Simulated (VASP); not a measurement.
Input of a VASP 6.6.1 run:

INCAR

```
ALGO = Fast
EDIFF = 1E-6
ENCUT = 520
GGA = PE
ISIF = 2
ISMEAR = -1
LASPH = T
LCHARG = F
LREAL = Auto
LWAVE = F
NBANDS = 108
NELM = 100
PREC = Accurate
SIGMA = 0.05
```

Contents of KPOINTS:

```
k-points
0
Gamma
  2 2 2
```

File POSCAR:

```
Ba7Pd4O12
1.0
    0.0000002900      0.0000000000      7.5984780000
    0.0000000000     -8.0813800000      0.0000000000
    6.6032609300      2.0203450000     -1.8996197500
Ba Pd O
7 4 12
Direct
    0.3191707062      0.3167045877      0.2841371752
    0.1788595308      0.6717748054      0.7060682589
    0.3203553656      0.8336553930      0.3063056160
    0.6709467167      0.1763906236      0.7041840168
    0.8367267403      0.3172421611      0.3121196904
    0.6752802588      0.6749019856      0.7067636511
    0.8287357085      0.8285550061      0.2962661601
   -0.0034780226     -0.0012872117     -0.0171527371
   -0.0016531134      0.4957042582     -0.0036229069
    0.5002948043      0.0008972528     -0.0027336713
    0.5012314920      0.4959101054     -0.0013373915
   -0.0309692386      0.2510147008      0.0045413939
    0.0770290952      0.0720263510      0.2841694426
    0.4362791498      0.4296897879      0.6926052025
    0.0164071412      0.7493697125     -0.0007694690
    0.0811870091      0.5749045048      0.3080056957
    0.4363802271      0.9148913550      0.6956468815
    0.5390300096      0.2531906321      0.0173206609
    0.5743874882      0.0766539137      0.3070170716
    0.9100016262      0.4308249039      0.6967011882
    0.4820589193      0.7507517800      0.0071014701
    0.5753409642      0.5756603685      0.3084899801
    0.9058872752      0.9103834250      0.6802543145
```

Potentials or basis: VASP PAW PBE potentials, release 64 (Ba_sv, Pd, O).

Command:

```console
$ cat potpaw_PBE.64/Ba_sv/POTCAR potpaw_PBE.64/Pd/POTCAR potpaw_PBE.64/O/POTCAR > POTCAR
$ mpirun -np 1 vasp_std > vasp.out
```

Question: Predict the pressure.

Answer: 5.3 GPa.

Question: What does it give for the largest force?

Answer: 0.135 eV/Å.

Forces on the atoms (eV/Å):
```
Ba  -0.028 -0.016  0.010
Ba  -0.030 -0.010 -0.015
Ba   0.001  0.022  0.016
Ba  -0.049  0.009  0.004
Ba   0.038 -0.018 -0.016
Ba   0.052 -0.005  0.002
Ba  -0.076  0.011 -0.013
Pd  -0.021  0.003  0.013
Pd   0.000  0.000  0.018
Pd  -0.012  0.000 -0.008
Pd  -0.004  0.003 -0.008
O   -0.015 -0.008  0.125
O    0.015  0.011 -0.023
O    0.034  0.051 -0.075
O   -0.001  0.002 -0.058
O   -0.072 -0.004 -0.019
O    0.088 -0.049 -0.067
O   -0.008  0.003 -0.113
O   -0.070  0.006  0.015
O    0.111  0.050  0.060
O    0.009 -0.001  0.066
O   -0.062 -0.007  0.022
O    0.102 -0.053  0.066
```

Caveat: the k mesh is coarse (spacing up to 0.48 Å⁻¹), so the values aren't converged. Spin-orbit coupling is left out, which matters for the levels of Ba.

Timing: the PBE single point behind this (23 atoms in its input) needed 20 min of wall time on one MPI rank of Intel Xeon Platinum 8259CL (Skylake/Cascade Lake). The host was shared with other jobs.
